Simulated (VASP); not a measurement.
# CdIn (P-6m2) in VASP: single point with r2SCAN+D3(BJ)

Aim: the single point of CdIn with r2SCAN+D3(BJ).

All numbers are computed with VASP 6.6.1; they aren't measurements. Logs are shortened: lines on timing, memory, paths and dates and some standing lists are left out, and cuts for length are marked.

## (1) The cell of the first run

Symmetry: P-6m2, No. 187, hexagonal system. The conventional cell has a = 3.140 Å, b = 3.140 Å, c = 5.772 Å, α = 90.00°, β = 90.00°, γ = 120.00°. Within 4.1 Å of Cd (site symmetry -6m2) lie 6 Cd at 3.14 Å and 6 In at 3.41 Å. In (site symmetry -6m2) has 6 In at 3.14 Å and 6 Cd at 3.41 Å within 4.1 Å.

## (2) Single point, r2SCAN+D3(BJ)

The input, POSCAR:

```
CdIn
1.0
    3.1401150000      0.0000000000      0.0000000000
   -1.5700570000      2.7194190000      0.0000000000
    0.0000000000      0.0000000000      5.7718480000
Cd In
1 1
Direct
    0.0000000000      0.0000000000      0.5000000000
    0.6666666667      0.3333333333      0.0000000000
```

The input, INCAR.step1:

```
ALGO     = Normal         # electronic algorithm
EDIFF    = 1E-5           # SCF threshold, eV
ENCUT    = 550            # plane-wave cutoff, eV
GGA      = PE             # functional
GGA_COMPAT= False        
ISMEAR   = 1              # smearing method
ISYM     = -1           
LASPH    = True           # aspherical terms in the spheres
LCHARG   = False          # write CHGCAR
LREAL    = False          # projectors in reciprocal space
LWAVE    = True           # write WAVECAR
NBANDS   = 20             # bands
NELM     = 120            # most SCF steps
PREC     = Accurate       # precision mode
SIGMA    = 0.2            # smearing width, eV
```

The input, INCAR.step2:

```
ALGO     = Normal         # electronic algorithm
EDIFF    = 1E-6           # SCF threshold, eV
ENCUT    = 550            # plane-wave cutoff, eV
GGA_COMPAT= False        
ISIF     = 2              # what is computed and relaxed
ISMEAR   = 1              # smearing method
ISTART   = 1            
ISYM     = -1           
IVDW     = 12             # dispersion correction
LASPH    = True           # aspherical terms in the spheres
LCHARG   = False          # write CHGCAR
LMIXTAU  = True         
LREAL    = False          # projectors in reciprocal space
LWAVE    = False          # write WAVECAR
METAGGA  = R2SCAN         # meta-GGA
NBANDS   = 20             # bands
NELM     = 120            # most SCF steps
PREC     = Accurate       # precision mode
SIGMA    = 0.2            # smearing width, eV
VDW_A1   = 0.49484001   
VDW_A2   = 5.73083694   
VDW_S6   = 1.0          
VDW_S8   = 0.78981345
```

The input, KPOINTS:

```
explicit points
128
Reciprocal
  0.06250000   0.06250000   0.12500000 2
  0.06250000   0.06250000   0.37500000 2
  0.06250000   0.06250000   0.62500000 2
  0.06250000   0.06250000   0.87500000 2
  0.06250000   0.18750000   0.12500000 2
  0.06250000   0.18750000   0.37500000 2
  0.06250000   0.18750000   0.62500000 2
  0.06250000   0.18750000   0.87500000 2
  0.06250000   0.31250000   0.12500000 2
  0.06250000   0.31250000   0.37500000 2
  0.06250000   0.31250000   0.62500000 2
  0.06250000   0.31250000   0.87500000 2
  0.06250000   0.43750000   0.12500000 2
  0.06250000   0.43750000   0.37500000 2
  0.06250000   0.43750000   0.62500000 2
  0.06250000   0.43750000   0.87500000 2
  0.06250000   0.56250000   0.12500000 2
  0.06250000   0.56250000   0.37500000 2
  0.06250000   0.56250000   0.62500000 2
  0.06250000   0.56250000   0.87500000 2
  0.06250000   0.68750000   0.12500000 2
  0.06250000   0.68750000   0.37500000 2
  0.06250000   0.68750000   0.62500000 2
  0.06250000   0.68750000   0.87500000 2
  0.06250000   0.81250000   0.12500000 2
  0.06250000   0.81250000   0.37500000 2
  0.06250000   0.81250000   0.62500000 2
  0.06250000   0.81250000   0.87500000 2
  0.06250000   0.93750000   0.12500000 2
  0.06250000   0.93750000   0.37500000 2
  0.06250000   0.93750000   0.62500000 2
  0.06250000   0.93750000   0.87500000 2
  0.18750000   0.06250000   0.12500000 2
  0.18750000   0.06250000   0.37500000 2
  0.18750000   0.06250000   0.62500000 2
  0.18750000   0.06250000   0.87500000 2
  0.18750000   0.18750000   0.12500000 2
  0.18750000   0.18750000   0.37500000 2
  0.18750000   0.18750000   0.62500000 2
  0.18750000   0.18750000   0.87500000 2
  0.18750000   0.31250000   0.12500000 2
  0.18750000   0.31250000   0.37500000 2
  0.18750000   0.31250000   0.62500000 2
  0.18750000   0.31250000   0.87500000 2
  0.18750000   0.43750000   0.12500000 2
  0.18750000   0.43750000   0.37500000 2
  0.18750000   0.43750000   0.62500000 2
  0.18750000   0.43750000   0.87500000 2
  0.18750000   0.56250000   0.12500000 2
  0.18750000   0.56250000   0.37500000 2
  0.18750000   0.56250000   0.62500000 2
  0.18750000   0.56250000   0.87500000 2
  0.18750000   0.68750000   0.12500000 2
  0.18750000   0.68750000   0.37500000 2
  0.18750000   0.68750000   0.62500000 2
  0.18750000   0.68750000   0.87500000 2
  0.18750000   0.81250000   0.12500000 2
  0.18750000   0.81250000   0.37500000 2
  0.18750000   0.81250000   0.62500000 2
  0.18750000   0.81250000   0.87500000 2
  0.18750000   0.93750000   0.12500000 2
  0.18750000   0.93750000   0.37500000 2
  0.18750000   0.93750000   0.62500000 2
  0.18750000   0.93750000   0.87500000 2
  0.31250000   0.06250000   0.12500000 2
  0.31250000   0.06250000   0.37500000 2
  0.31250000   0.06250000   0.62500000 2
  0.31250000   0.06250000   0.87500000 2
  0.31250000   0.18750000   0.12500000 2
  0.31250000   0.18750000   0.37500000 2
  0.31250000   0.18750000   0.62500000 2
  0.31250000   0.18750000   0.87500000 2
  0.31250000   0.31250000   0.12500000 2
  0.31250000   0.31250000   0.37500000 2
  0.31250000   0.31250000   0.62500000 2
  0.31250000   0.31250000   0.87500000 2
  0.31250000   0.43750000   0.12500000 2
  0.31250000   0.43750000   0.37500000 2
  0.31250000   0.43750000   0.62500000 2
  0.31250000   0.43750000   0.87500000 2
  0.31250000   0.56250000   0.12500000 2
  0.31250000   0.56250000   0.37500000 2
  0.31250000   0.56250000   0.62500000 2
  0.31250000   0.56250000   0.87500000 2
  0.31250000   0.68750000   0.12500000 2
  0.31250000   0.68750000   0.37500000 2
  0.31250000   0.68750000   0.62500000 2
  0.31250000   0.68750000   0.87500000 2
  0.31250000   0.81250000   0.12500000 2
  0.31250000   0.81250000   0.37500000 2
  0.31250000   0.81250000   0.62500000 2
  0.31250000   0.81250000   0.87500000 2
  0.31250000   0.93750000   0.12500000 2
  0.31250000   0.93750000   0.37500000 2
  0.31250000   0.93750000   0.62500000 2
  0.31250000   0.93750000   0.87500000 2
  0.43750000   0.06250000   0.12500000 2
  0.43750000   0.06250000   0.37500000 2
  0.43750000   0.06250000   0.62500000 2
  0.43750000   0.06250000   0.87500000 2
  0.43750000   0.18750000   0.12500000 2
  0.43750000   0.18750000   0.37500000 2
  0.43750000   0.18750000   0.62500000 2
  0.43750000   0.18750000   0.87500000 2
  0.43750000   0.31250000   0.12500000 2
  0.43750000   0.31250000   0.37500000 2
  0.43750000   0.31250000   0.62500000 2
  0.43750000   0.31250000   0.87500000 2
  0.43750000   0.43750000   0.12500000 2
  0.43750000   0.43750000   0.37500000 2
  0.43750000   0.43750000   0.62500000 2
  0.43750000   0.43750000   0.87500000 2
  0.43750000   0.56250000   0.12500000 2
  0.43750000   0.56250000   0.37500000 2
  0.43750000   0.56250000   0.62500000 2
  0.43750000   0.56250000   0.87500000 2
  0.43750000   0.68750000   0.12500000 2
  0.43750000   0.68750000   0.37500000 2
  0.43750000   0.68750000   0.62500000 2
  0.43750000   0.68750000   0.87500000 2
  0.43750000   0.81250000   0.12500000 2
  0.43750000   0.81250000   0.37500000 2
  0.43750000   0.81250000   0.62500000 2
  0.43750000   0.81250000   0.87500000 2
  0.43750000   0.93750000   0.12500000 2
  0.43750000   0.93750000   0.37500000 2
  0.43750000   0.93750000   0.62500000 2
  0.43750000   0.93750000   0.87500000 2
```

Potentials or basis: VASP PAW PBE potentials, release 64 (Cd, In_d).

Command:

```sh
$ cat potpaw_PBE.64/Cd/POTCAR potpaw_PBE.64/In_d/POTCAR > POTCAR
$ cp INCAR.step1 INCAR
$ mpirun -np 1 vasp_std > vasp.out
$ cp INCAR.step2 INCAR
$ mpirun -np 1 vasp_std > vasp.out
```

OUTCAR:

```text
EDIFF = 1E-6
   ENCUT = 550
   ISIF = 2
   ISMEAR = 1
   ISTART = 1
   ISYM = -1
   IVDW = 12
   LASPH = True
   LREAL = False
   METAGGA = R2SCAN
   NELM = 120
   PREC = Accurate
 IVDW          = 12

 ion  position               nearest neighbor table
   1  0.000  0.000  0.500-   2 3.41   2 3.41   2 3.41   2 3.41   2 3.41   2 3.41
   2  0.667  0.333  0.000-   1 3.41   1 3.41   1 3.41   1 3.41   1 3.41   1 3.41

IMPORTANT INFORMATION: All symmetrisations will be switched off!
NOSYMM: (Re-)initialisation of all symmetry stuff for point group C_1.

----------------------------------------------------------------------------------------

                                     Primitive cell

  volume of cell :      49.2875

  direct lattice vectors                    reciprocal lattice vectors
     3.140115000  0.000000000  0.000000000     0.318459674  0.183862744  0.000000000
    -1.570057000  2.719419000  0.000000000     0.000000000  0.367725606  0.000000000
     0.000000000  0.000000000  5.771848000     0.000000000  0.000000000  0.173254736

  length of vectors
     3.140115000  3.140114438  5.771848000     0.367725540  0.367725606  0.173254736

  position of ions in fractional coordinates (direct lattice)
     0.000000000  0.000000000  0.500000000
     0.666666667  0.333333333  0.000000000

  ion indices of the primitive-cell ions
   primitive index   ion index
                 1           1
                 2           2

----------------------------------------------------------------------------------------

 KPOINTS: explicit points

Read explicit list of k-points.

 Found    128 k-points:

 Following reciprocal coordinates:
            Coordinates               Weight
  0.062500  0.062500  0.125000      0.007812
  0.062500  0.062500  0.375000      0.007812
  0.062500  0.062500  0.625000      0.007812
  0.062500  0.062500  0.875000      0.007812
  0.062500  0.187500  0.125000      0.007812
  0.062500  0.187500  0.375000      0.007812
[... 16 lines left out ...]
  0.062500  0.687500  0.625000      0.007812
  0.062500  0.687500  0.875000      0.007812
 [... further k-points ...]
   k-points           NKPTS =    128   k-points in BZ     NKDIM =    128   number of bands    NBANDS=     20
   number of dos      NEDOS =    301   number of ions     NIONS =      2
   total plane-waves  NPLWV =  27648
   dimension x,y,z NGX =    24 NGY =   24 NGZ =   48
   dimension x,y,z NGXF=    48 NGYF=   48 NGZF=   96
   ions per type =               1   1
   NGX,Y,Z   is equivalent  to a cutoff of  12.71, 12.71, 13.83 a.u.
   NGXF,Y,Z  is equivalent  to a cutoff of  25.41, 25.41, 27.65 a.u.
 SYSTEM =  unknown system
   PREC   = accura    normal or accurate (medium, high low for compatibility)
   ISTART =      1    job   : 0-new  1-cont  2-samecut
   ICHARG =      0    charge: 1-file 2-atom 10-const
   ISPIN  =      1    spin polarized calculation?
   LNONCOLLINEAR =      F non collinear calculations
   LSORBIT =      F    spin-orbit coupling
   LASPH  =      T    aspherical Exc in radial PAW
   ENCUT  =  550.0 eV  40.42 Ry    6.36 a.u.   6.00  6.00 11.04*2*pi/ulx,y,z
   NELM   =    120;   NELMIN=  2; NELMDL=  0     # of ELM steps
   EDIFF  = 0.1E-05   stopping-criterion for ELM
   LREAL  =      F    real-space projection
   EDIFFG = 0.1E-04   stopping-criterion for IOM
   NSW    =      0    number of steps for IOM
   IBRION =     -1    ionic relax: 0-MD 1-quasi-New 2-CG
   NFREE  =      0    steps in history (QN), initial steepest desc. (CG)
   ISIF   =      2    stress and relaxation
   ISYM   =     -1    0-nonsym 1-usesym 2-fastsym
   POTIM  = 0.5000    time-step for ionic-motion
   TEBEG  =    0.0;   TEEND  =   0.0 temperature during run
   PSTRESS=    0.0 pullay stress
   NELECT =      25.0000    total number of electrons
   NUPDOWN=      -1.0000    fix difference up-down
   EMIN   =  10.00;   EMAX   =-10.00  energy-range for DOS
   EFERMI =   0.00;   METHOD = LEGACY
   ISMEAR =     1;   SIGMA  =   0.20  broadening in eV -4-tet -1-fermi 0-gaus
   EFERMI_NEDOS =   21; number of points for ismear=-14 and -15
   IALGO  =     38    algorithm
   IMIX   =      4    mixing-type and parameters
     AMIX     =   0.40;   BMIX     =  1.00
     AMIX_MAG =   1.60;   BMIX_MAG =  1.00
  volume/ion in A,a.u.               =      24.64       166.30
  Fermi-wavevector in a.u.,A,eV,Ry     =   1.305598  2.467222 23.192285  1.704585
  Thomas-Fermi vector in A             =   2.436456
   LORBIT       =      0    0 simple, 1 ext, 2 COOP (PROOUT), +10 PAW based schemes
   METAGGA = R2SCAN    functional components
   LHFCALC =     F    Hartree Fock is set to
   AEXX    =    0.0000 exact exchange contribution
   IVDW    =    12    specifies the selected vdW correction
   LEPSILON=     F    determine dielectric tensor
   LRPA    =     F    only Hartree local field effects (RPA)
 non-spin polarized calculation
 Methfessel and Paxton  Order N= 1 SIGMA  =   0.20
  energy-cutoff  :      550.00
  volume of cell :       49.29
 maximum number of plane-waves:      1470
 NGX is ok and might be reduce to    24
   NGX = 13   NGY = 13   NGZ = 23

 number of electron      24.9999994 magnetization

 Free energy of the ion-electron system (eV)
  ---------------------------------------------------
  ext. energy  EPLUGINS =         0.00000000
  ---------------------------------------------------
  free energy    TOTEN  =       -42.56397081 eV

  energy without entropy =      -42.56068752  energy(sigma->0) =      -42.56287638

 E-fermi :   5.1469     XC(G=0): -11.2146

 val. band max:        5.1454334662   @ k =   0.1875   0.3125   0.3750
 cond. band min:       5.1836950512   @ k =   0.3125   0.6875   0.1250
 fundamental gap:      0.0382615850
 Fermi energy:         5.1468583450

 k-point     1 :       0.0625    0.0625    0.1250
  band No.  band energies     occupation
      1     -10.2472      2.00000
      2     -10.1473      2.00000
      3     -10.0792      2.00000
      4      -9.8899      2.00000
      5      -9.8592      2.00000
      6      -4.6155      2.00000
[... 12 lines left out ...]
     19      18.8304      0.00000
     20      19.6391      0.00000

 k-point     2 :       0.0625    0.0625    0.3750
  band No.  band energies     occupation
      1     -10.2441      2.00000
      2     -10.1474      2.00000
      3     -10.0794      2.00000
      4      -9.8908      2.00000
      5      -9.8590      2.00000
      6      -4.5561      2.00000
[... 498 lines left out ...]
 k-point    24 :       0.0625    0.6875    0.8750
  band No.  band energies     occupation
      1     -10.2811      2.00000
      2     -10.0455      2.00000
      3     -10.0227      2.00000
      4      -9.8979      2.00000
      5      -9.8376      2.00000
      6      -4.5645      2.00000
[... 12 lines left out ...]
     19      16.5742      0.00000
     20      17.1387      0.00000

 [... further k-points ...]

------------------------ aborting loop because EDIFF is reached ----------------------------------------

 Edisp (eV)   -0.35488

 E8    (eV) :    -0.1343

  FORCE on cell =-STRESS in cart. coord.  units (eV):
  Direction    XX          YY          ZZ          XY          YZ          ZX
  --------------------------------------------------------------------------------------
  -------------------------------------------------------------------------------------
  Total      -0.15132    -0.31906    -0.68279    -0.14526    -0.00000    -0.00000
  in kB      -4.91892   -10.37147   -22.19528    -4.72195    -0.00000    -0.00000
  external pressure =      -12.50 kB  Pullay stress =        0.00 kB

 VOLUME and BASIS-vectors are now :
 -----------------------------------------------------------------------------
  energy-cutoff  :      550.00
  volume of cell :       49.29
      direct lattice vectors                 reciprocal lattice vectors
     3.140115000  0.000000000  0.000000000     0.318459674  0.183862744  0.000000000
    -1.570057000  2.719419000  0.000000000     0.000000000  0.367725606  0.000000000
     0.000000000  0.000000000  5.771848000     0.000000000  0.000000000  0.173254736

 POSITION                                       TOTAL-FORCE (eV/Angst)
 -----------------------------------------------------------------------------------
      0.00000      0.00000      2.88592         0.000895     -0.000517     -0.000000
      1.57006      0.90647      0.00000        -0.000895      0.000517      0.000000
 -----------------------------------------------------------------------------------
    total drift:                                0.000016     -0.000009      0.000000

  FREE ENERGIE OF THE ION-ELECTRON SYSTEM (eV)
  ---------------------------------------------------
  free  energy   TOTEN  =       -42.9188482099 eV

  energy  without entropy=      -42.9155649141  energy(sigma->0) =      -42.91775378
```

Wall time 4.4 min (1 thread of Intel Xeon Platinum 8259CL at 2.50GHz (Skylake/Cascade Lake), shared host); peak memory 0.28 GiB.

Results:

| Item | Value |
| --- | --- |
| Free energy | -42.9188 eV |
| Pressure | -1.2 GPa |
| Band gap on the k mesh | zero (an odd number of electrons rules out a gap without spin polarisation) |
| Dispersion energy per atom | -0.177 eV |

Caveat: three body term missing; the PAW data sets were made with another functional, which shifts forces and pressure a little; spin-orbit coupling is left out, which moves the levels of the heavy elements.

The gap in the log of VASP goes by the Fermi energy; the results here count the filled bands.